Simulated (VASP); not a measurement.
Set up this calculation in VASP 6.6.1, as the native input.

- Task: single point
- Functional: PBEsol
- Potentials or basis: VASP PAW PBE potentials, release 64 (Y_sv, Bi_d, O, F)
- Cutoff: 520 eV
- k mesh: 2 × 2 × 2, shifted
- Occupations: gaussian, width 0.1 eV
- Spin: no spin polarisation
- Dipole correction: no
- Further INCAR settings: LREAL = Auto; ALGO = Normal; EDIFF = 1e-06; NBANDS = 93; ISYM = 0

The structure of YBiO2F2 lies in POSCAR:

```
YBiO2F2
1.0
   -3.9284740000     -3.9284740000      0.0000000000
    0.0000000000      0.0000000000      5.6148130000
   -3.9284740000      7.8569480000      0.0000000000
Y Bi O F
3 3 6 6
Direct
    0.6666666667      0.0000000000      0.3333333333
    0.3333333333      0.0000000000      0.6666666667
    0.0000000000      0.0000000000      0.0000000000
    0.1666666667      0.5000000000      0.3333333333
    0.8333333333      0.5000000000      0.6666666667
    0.5000000000      0.5000000000      0.0000000000
    0.5000000000      0.7456280000      0.5000000000
    0.1666666667      0.7456280000      0.8333333333
    0.8333333333      0.7456280000      0.1666666667
    0.3333333333      0.2543720000      0.1666666667
    0.0000000000      0.2543720000      0.5000000000
    0.6666666667      0.2543720000      0.8333333333
    0.5000000000      0.2196150000      0.5000000000
    0.1666666667      0.2196150000      0.8333333333
    0.8333333333      0.2196150000      0.1666666667
    0.3333333333      0.7803850000      0.1666666667
    0.0000000000      0.7803850000      0.5000000000
    0.6666666667      0.7803850000      0.8333333333
```

These files were run (other wordings do the same):

INCAR

```
PREC = Accurate ; ENCUT = 520
EDIFF = 1E-6 ; ISMEAR = 0
SIGMA = 0.1 ; LREAL = Auto
LASPH = True ; NELM = 100
ALGO = Normal ; ISIF = 2
LWAVE = False ; LCHARG = False
GGA = PS ; NBANDS = 93
ISYM = 0
```

KPOINTS

```
Automatic mesh
0
Gamma
  2 2 2
  0.5 0.5 0.5
```

Potentials or basis: VASP PAW PBE potentials, release 64 (Y_sv, Bi_d, O, F).

Launch:

```sh
$ cat potpaw_PBE.64/Y_sv/POTCAR potpaw_PBE.64/Bi_d/POTCAR potpaw_PBE.64/O/POTCAR potpaw_PBE.64/F/POTCAR > POTCAR
$ mpirun -np 1 vasp_std > vasp.out
```

It gave:

The pressure is -5.5 GPa, the largest force is 0.165 eV/Å and the band gap on the k mesh is 3.56 eV.

Caveat: the k points lie up to 0.60 Å⁻¹ apart; the PAW data sets were made with another functional, which shifts forces and pressure a little; spin-orbit coupling is left out, which moves the levels of the heavy elements; a shifted mesh leaves out Γ, where band edges can lie.

Wall time 6.7 min on 1 thread of Intel(R) Xeon(R) Platinum 8488C (Sapphire Rapids) (shared host), peak memory 0.41 GiB.
